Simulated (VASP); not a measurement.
# Ba15As8O4 (a cell with a defect) (V_Ba hop (3.7 A)) in VASP: relaxation of the atoms with PBEsol

Aim: the relaxation of the atoms of Ba15As8O4 (a cell with a defect) (V_Ba hop (3.7 A)) with PBEsol.

All numbers are computed with VASP 6.6.1; they aren't measurements. Logs are shortened: lines on timing, memory, paths and dates and some standing lists are left out, and cuts for length are marked.

## 1. The cell of the first run

The cell holds a defect, 27 atoms: a = 10.200 Å, b = 10.200 Å, c = 9.277 Å, α = 105.96°, β = 105.96°, γ = 90.00°.

## 2. Relaxation of the atoms, PBEsol, collinear spin

Contents of INCAR:

```
PREC = Accurate
ENCUT = 520
EDIFF = 1E-6
ISMEAR = 0
SIGMA = 0.01
LREAL = Auto
LASPH = True
NELM = 150
ALGO = Normal
ISIF = 2
LWAVE = False
LCHARG = False
ISPIN = 2
MAGMOM = 0 0.01 0 0 0 0 0 0 0.01 0 0 0.01 0 0 0 0.03 0.13 0.11 0.04 0.05 0.12 0.15 0.04 0 0 0 0
LORBIT = 11
NUPDOWN = 1.0
GGA = PS
IBRION = 2
NSW = 90
EDIFFG = -0.02
NELECT = 215.0
NCORE = 4
```

Contents of KPOINTS:

```
Automatic mesh
0
Gamma
  1 1 1
```

Contents of POSCAR:

```
Ba15As8O4
1.0
    0.0000000000    -10.2004080000      0.0000000000
   10.2004080000      0.0000000000      0.0000000000
   -2.5501020000      2.5501020000      8.5473507000
Ba As O
15 8 4
Direct
    0.3375703400      0.3375703400      0.3502813600
    0.1624296600      0.1624296600      0.6497186400
    0.2500000000      0.0000000000      0.0000000000
    0.0000000000      0.2500000000      0.0000000000
    0.3375703400      0.8375703400      0.3502813600
    0.1624296600      0.6624296600      0.6497186400
    0.0000000000      0.7500000000      0.0000000000
    0.8375703400      0.3375703400      0.3502813600
    0.6624296600      0.1624296600      0.6497186400
    0.7500000000      0.0000000000      0.0000000000
    0.5000000000      0.2500000000      0.0000000000
    0.8375703400      0.8375703400      0.3502813600
    0.6624296600      0.6624296600      0.6497186400
    0.7500000000      0.5000000000      0.0000000000
    0.5000000000      0.7500000000      0.0000000000
    0.4322065100      0.4322065100      0.7288260300
    0.0677934900      0.0677934900      0.2711739700
    0.4322065100      0.9322065100      0.7288260300
    0.0677934900      0.5677934900      0.2711739700
    0.9322065100      0.4322065100      0.7288260300
    0.5677934900      0.0677934900      0.2711739700
    0.9322065100      0.9322065100      0.7288260300
    0.5677934900      0.5677934900      0.2711739700
    0.2500000000      0.2500000000      0.0000000000
    0.2500000000      0.7500000000      0.0000000000
    0.7500000000      0.2500000000      0.0000000000
    0.7500000000      0.7500000000      0.0000000000
```

Potentials or basis: VASP PAW PBE potentials, release 64 (Ba_sv, As, O).

Command:

```sh
$ cat potpaw_PBE.64/Ba_sv/POTCAR potpaw_PBE.64/As/POTCAR potpaw_PBE.64/O/POTCAR > POTCAR
$ mpirun -np 4 vasp_gam > vasp.out
```

OUTCAR:

```text
PREC = Accurate
   ENCUT = 520
   EDIFF = 1E-6
   ISMEAR = 0
   LREAL = Auto
   LASPH = True
   NELM = 150
   ISIF = 2
   ISPIN = 2
   LORBIT = 11
   NUPDOWN = 1.0
   GGA = PS
   IBRION = 2
   NSW = 90
   EDIFFG = -0.02
   NELECT = 215.0

 ion  position               nearest neighbor table
   1  0.338  0.338  0.350-  24 2.99  16 3.24  23 3.67  19 3.67  21 3.67  17 3.67   3 3.93   4 3.93
                            11 3.93   2 4.42  13 4.42   6 4.42   9 4.42
   2  0.162  0.162  0.650-  24 2.99  17 3.24  22 3.67  18 3.67  20 3.67  16 3.67   3 3.93   4 3.93
                            11 3.93   1 4.42  12 4.42   5 4.42   8 4.42
   3  0.250  0.000  0.000-  24 2.55  25 2.55  21 3.45  22 3.45  17 3.45  18 3.45  11 3.61  15 3.61
                             4 3.61   7 3.61   1 3.93   5 3.93   6 3.93   2 3.93
   4  0.000  0.250  0.000-  24 2.55  26 2.55  19 3.45  22 3.45  20 3.45  17 3.45   3 3.61  10 3.61
                            14 3.61   2 3.93   1 3.93   8 3.93   9 3.93
   5  0.338  0.838  0.350-  25 2.99  18 3.24  21 3.67  23 3.67  17 3.67  19 3.67   3 3.93   7 3.93
                            15 3.93  13 4.42   6 4.42   2 4.42   9 4.42
   6  0.162  0.662  0.650-  25 2.99  19 3.24  20 3.67  22 3.67  16 3.67  18 3.67   3 3.93   7 3.93
                            15 3.93  12 4.42   5 4.42   1 4.42   8 4.42
   7  0.000  0.750  0.000-  25 2.55  27 2.55  17 3.45  20 3.45  19 3.45  22 3.45   3 3.61  10 3.61
                            14 3.61  13 3.93   6 3.93   5 3.93  12 3.93
   8  0.838  0.338  0.350-  26 2.99  20 3.24  19 3.67  23 3.67  17 3.67  21 3.67  11 3.93  14 3.93
                             4 3.93  10 3.93  13 4.42   9 4.42   2 4.42   6 4.42
   9  0.662  0.162  0.650-  26 2.99  21 3.24  18 3.67  22 3.67  16 3.67  20 3.67  11 3.93  14 3.93
[... 23 lines left out ...]
  21  0.568  0.068  0.271-   9 3.24   3 3.45  15 3.45  11 3.45  10 3.45   5 3.67  12 3.67   1 3.67
                             8 3.67
  22  0.932  0.932  0.729-  12 3.24   4 3.45   3 3.45  10 3.45   7 3.45   2 3.67   6 3.67   9 3.67
                            13 3.67
  23  0.568  0.568  0.271-  13 3.24  11 3.45  14 3.45  15 3.45   1 3.67   5 3.67   8 3.67  12 3.67

  24  0.250  0.250  0.000-   3 2.55   4 2.55  11 2.55   2 2.99   1 2.99
  25  0.250  0.750  0.000-   3 2.55   7 2.55  15 2.55   5 2.99   6 2.99
  26  0.750  0.250  0.000-   4 2.55  10 2.55  11 2.55  14 2.55   9 2.99   8 2.99
  27  0.750  0.750  0.000-   7 2.55  10 2.55  14 2.55  15 2.55  12 2.99  13 2.99

  LATTYP: Found a base centered monoclinic cell.
 ALAT       =    14.4255553353
 B/A-ratio  =     1.0000000000
 C/A-ratio  =     0.6430967518
 COS(beta)  =    -0.3887439943

  Lattice vectors:

 A1 = (   0.0000000000, -10.2004080000,   0.0000000000)
 A2 = (  10.2004080000,   0.0000000000,   0.0000000000)
 A3 = (  -2.5501020000,   2.5501020000,   8.5473507000)

Analysis of symmetry for initial positions (statically):
=====================================================================
 Subroutine PRICEL returns:
 Original cell was already a primitive cell.

 Routine SETGRP: Setting up the symmetry group for a
 base centered monoclinic supercell.

[... 219 lines left out ...]
  in kB        9.2234202     16.9474948     10.3313169     -2.8582433      0.3879130     -0.2428260
  external PRESSURE =      12.1674106 kB  Pullay stress =       0.0000000 kB
[... 164 lines left out ...]
  FREE ENERGIE OF THE ION-ELECTRON SYSTEM (eV)
  ---------------------------------------------------
  free  energy   TOTEN  =      -128.0240687395 eV

  energy  without entropy=     -128.0237106806  energy(sigma->0) =     -128.02388971

[... ionic steps 4 to 41 ...]

--------------------------------------- Ionic step       42  -------------------------------------------

 number of electron     215.0000000 magnetization       1.0000000

------------------------ aborting loop because EDIFF is reached ----------------------------------------
[... 117 lines left out ...]
--------------------------------------- Ionic step       44  -------------------------------------------

 number of electron     214.9999999 magnetization       1.0000000

 Free energy of the ion-electron system (eV)
  ---------------------------------------------------
  ext. energy  EPLUGINS =         0.00000000
  ---------------------------------------------------
  free energy    TOTEN  =      -129.31913405 eV

  energy without entropy =     -129.31913387  energy(sigma->0) =     -129.31913396

 E-fermi :   2.0177     XC(G=0):  -8.8493

 val. band max:        1.9855683271   @ k =   0.0000   0.0000   0.0000
 cond. band min:       2.0498983657   @ k =   0.0000   0.0000   0.0000
 fundamental gap:      0.0643300386
 Fermi energy:         2.0553476951

 spin component 1

 k-point     1 :       0.0000    0.0000    0.0000
  band No.  band energies     occupation
      1     -25.7764      1.00000
      2     -25.7654      1.00000
      3     -25.5194      1.00000
      4     -25.5068      1.00000
      5     -25.3388      1.00000
      6     -25.3055      1.00000
[... 111 lines left out ...]
    118       4.3123      0.00000
    119       4.3999      0.00000
 Fermi energy:         2.0177333407

 spin component 2

 k-point     1 :       0.0000    0.0000    0.0000
  band No.  band energies     occupation
      1     -25.7723      1.00000
      2     -25.7614      1.00000
      3     -25.5133      1.00000
      4     -25.5008      1.00000
      5     -25.3381      1.00000
      6     -25.3049      1.00000
[... 111 lines left out ...]
    118       4.3211      0.00000
    119       4.4089      0.00000
 [bands above 119 left out]

------------------------ aborting loop because EDIFF is reached ----------------------------------------

  FORCE on cell =-STRESS in cart. coord.  units (eV):
  Direction    XX          YY          ZZ          XY          YZ          ZX
  --------------------------------------------------------------------------------------
  -------------------------------------------------------------------------------------
  Total        7.4480725      2.9972594     12.1394899     -0.7782987      2.1315282      1.1690420
  in kB       13.4180025      5.3996834     21.8697798     -1.4021364      3.8400339      2.1060762
  external PRESSURE =      13.5624886 kB  Pullay stress =       0.0000000 kB
[... 42 lines left out ...]
  FREE ENERGIE OF THE ION-ELECTRON SYSTEM (eV)
  ---------------------------------------------------
  free  energy   TOTEN  =      -129.3191340541 eV

  energy  without entropy=     -129.3191338729  energy(sigma->0) =     -129.31913396

 reached required accuracy - stopping structural energy minimisation

 total charge

# of ion       s       p       d       tot
------------------------------------------
    1        2.014   5.583   0.358   7.955
    2        2.013   5.574   0.323   7.909
    3        2.016   5.602   0.394   8.011
    4        2.018   5.585   0.414   8.018
    5        2.013   5.574   0.323   7.909
    6        2.014   5.583   0.358   7.955
[... 19 lines left out ...]
   26        1.559   3.393   0.000   4.952
   27        1.559   3.392   0.000   4.951
--------------------------------------------------
tot         46.186 109.797   5.606 161.589

 magnetization (x)

# of ion       s       p       d       tot
------------------------------------------
    1       -0.000  -0.000   0.001   0.001
    2       -0.000   0.001   0.008   0.009
    3       -0.000   0.002  -0.003  -0.002
    4       -0.000   0.001  -0.002  -0.001
    5       -0.000   0.001   0.007   0.009
    6       -0.000  -0.000   0.001   0.001
[... 19 lines left out ...]
   26        0.000   0.005   0.000   0.005
   27        0.000   0.005   0.000   0.005
--------------------------------------------------
tot          0.007   0.413   0.029   0.449
```

It took 62 min on 4 MPI ranks of AMD EPYC 7R43 (Zen 3), shared host; peak memory 0.41 GiB.

What came out:

```
Free energy                                           : -129.3191 eV
Energy gained by relaxing                             : 78.6 meV/atom
Ionic steps                                           : 44
Largest force after relaxing                          : 0.019 eV/Å
Net moment                                            : 1.00 μB per cell
Site moments                                          : Ba +0.00, +0.01, -0.00; As +0.02, +0.07, +0.01, +0.09; O +0.00, +0.01 μB
Valence electrons inside the program's atomic spheres : Ba 7.96, 7.91, 8.01, 8.02, 8.04, 7.94, 7.92, 8.00, 7.93; As 2.78, 2.76, 2.79; O 4.96, 4.95
```

Forces in eV/Å, atoms in the order of the input:
```
Ba  -0.003  0.001  0.008
Ba  -0.015  0.011  0.002
Ba  -0.004  0.001 -0.001
Ba   0.001  0.009  0.011
Ba   0.014 -0.009 -0.004
Ba   0.004  0.000 -0.004
Ba  -0.004 -0.004  0.003
Ba   0.007  0.012 -0.007
Ba  -0.005  0.006  0.012
Ba   0.004  0.002 -0.005
Ba   0.005  0.000  0.001
Ba   0.002 -0.006 -0.017
Ba  -0.002 -0.014  0.005
Ba  -0.005  0.003 -0.011
Ba   0.002 -0.004 -0.007
As  -0.005  0.002 -0.010
As  -0.003  0.010 -0.001
As   0.003 -0.010  0.004
As   0.004 -0.003  0.011
As  -0.001 -0.004 -0.003
As   0.009  0.009  0.000
As  -0.004 -0.008 -0.005
As  -0.002  0.005  0.002
O    0.010 -0.003  0.001
O   -0.010  0.001 -0.001
O   -0.005 -0.001 -0.001
O    0.006 -0.003  0.016
```

Step by step:
| step | energy change (eV) | largest force (eV/Å) | pressure (GPa) |
| --- | --- | --- | --- |
| 1 | 0.0000 | 1.3681 | 1.22 |
| 3 | -0.8276 | 1.1890 | 1.42 |
| 5 | -1.3275 | 1.0063 | 1.26 |
| 7 | -1.5182 | 0.2242 | 1.01 |
| 9 | -1.5727 | 0.2340 | 0.97 |
| 11 | -1.6211 | 0.1611 | 0.93 |
| 13 | -1.6537 | 0.2551 | 0.95 |
| 15 | -1.6893 | 0.3302 | 0.98 |
| 17 | -1.7580 | 0.3527 | 1.04 |
| 19 | -1.7759 | 0.3494 | 1.08 |
| 21 | -1.8670 | 0.3017 | 1.14 |
| 23 | -1.9673 | 0.2087 | 1.09 |
| 25 | -2.0112 | 0.1841 | 1.13 |
| 27 | -2.0323 | 0.1236 | 1.21 |
| 29 | -2.0545 | 0.1140 | 1.23 |
| 31 | -2.0824 | 0.1907 | 1.27 |
| 33 | -2.0916 | 0.1324 | 1.33 |
| 35 | -2.1068 | 0.1059 | 1.36 |
| 37 | -2.1153 | 0.0659 | 1.34 |
| 39 | -2.1180 | 0.0460 | 1.33 |
| 41 | -2.1204 | 0.0533 | 1.34 |
| 43 | -2.1217 | 0.0304 | 1.36 |
| 44 | -2.1227 | 0.0187 | 1.36 |

Final structure:
```yaml
crystal:
  lattice:
    - [0.00000, -10.20041, 0.00000]
    - [10.20041, 0.00000, 0.00000]
    - [-2.55010, 2.55010, 8.54735]
  atoms:
    - { symbol: Ba, position: [0.33278, 0.39162, 0.32654] }
    - { symbol: Ba, position: [0.17690, 0.17995, 0.63435] }
    - { symbol: Ba, position: [0.24987, 0.99995, 0.99990] }
    - { symbol: Ba, position: [0.00734, 0.27675, 0.98758] }
    - { symbol: Ba, position: [0.32307, 0.81986, 0.36562] }
    - { symbol: Ba, position: [0.16730, 0.60840, 0.67371] }
    - { symbol: Ba, position: [0.01655, 0.72215, 0.01431] }
    - { symbol: Ba, position: [0.81544, 0.33415, 0.34066] }
    - { symbol: Ba, position: [0.64516, 0.15570, 0.62563] }
    - { symbol: Ba, position: [0.74960, 0.00001, 0.99924] }
    - { symbol: Ba, position: [0.48348, 0.27786, 0.98640] }
    - { symbol: Ba, position: [0.85463, 0.84370, 0.37318] }
    - { symbol: Ba, position: [0.68501, 0.66639, 0.65969] }
    - { symbol: Ba, position: [0.74926, 0.49925, 0.99825] }
    - { symbol: Ba, position: [0.49287, 0.72344, 0.01309] }
    - { symbol: As, position: [0.44038, 0.42263, 0.70701] }
    - { symbol: As, position: [0.07711, 0.03556, 0.26661] }
    - { symbol: As, position: [0.42293, 0.96450, 0.73328] }
    - { symbol: As, position: [0.05966, 0.57730, 0.29311] }
    - { symbol: As, position: [0.91648, 0.42951, 0.72066] }
    - { symbol: As, position: [0.57879, 0.03943, 0.25813] }
    - { symbol: As, position: [0.92085, 0.96080, 0.74129] }
    - { symbol: As, position: [0.58361, 0.57066, 0.27971] }
    - { symbol: O, position: [0.25991, 0.25778, 0.04065] }
    - { symbol: O, position: [0.24016, 0.74221, 0.95947] }
    - { symbol: O, position: [0.76127, 0.26227, 0.04452] }
    - { symbol: O, position: [0.73960, 0.73817, 0.95740] }
```

Caveat: the k points lie up to 0.74 Å⁻¹ apart; the cell carries a net charge on a neutralising background, which shifts energy and pressure; the cell is charged against a uniform background, so pressure and absolute levels hang on convention; the PAW data sets were made with another functional, which shifts forces and pressure a little; spin-orbit coupling is left out, which moves the levels of the heavy elements; the total moment is fixed, so each spin has its own Fermi level.
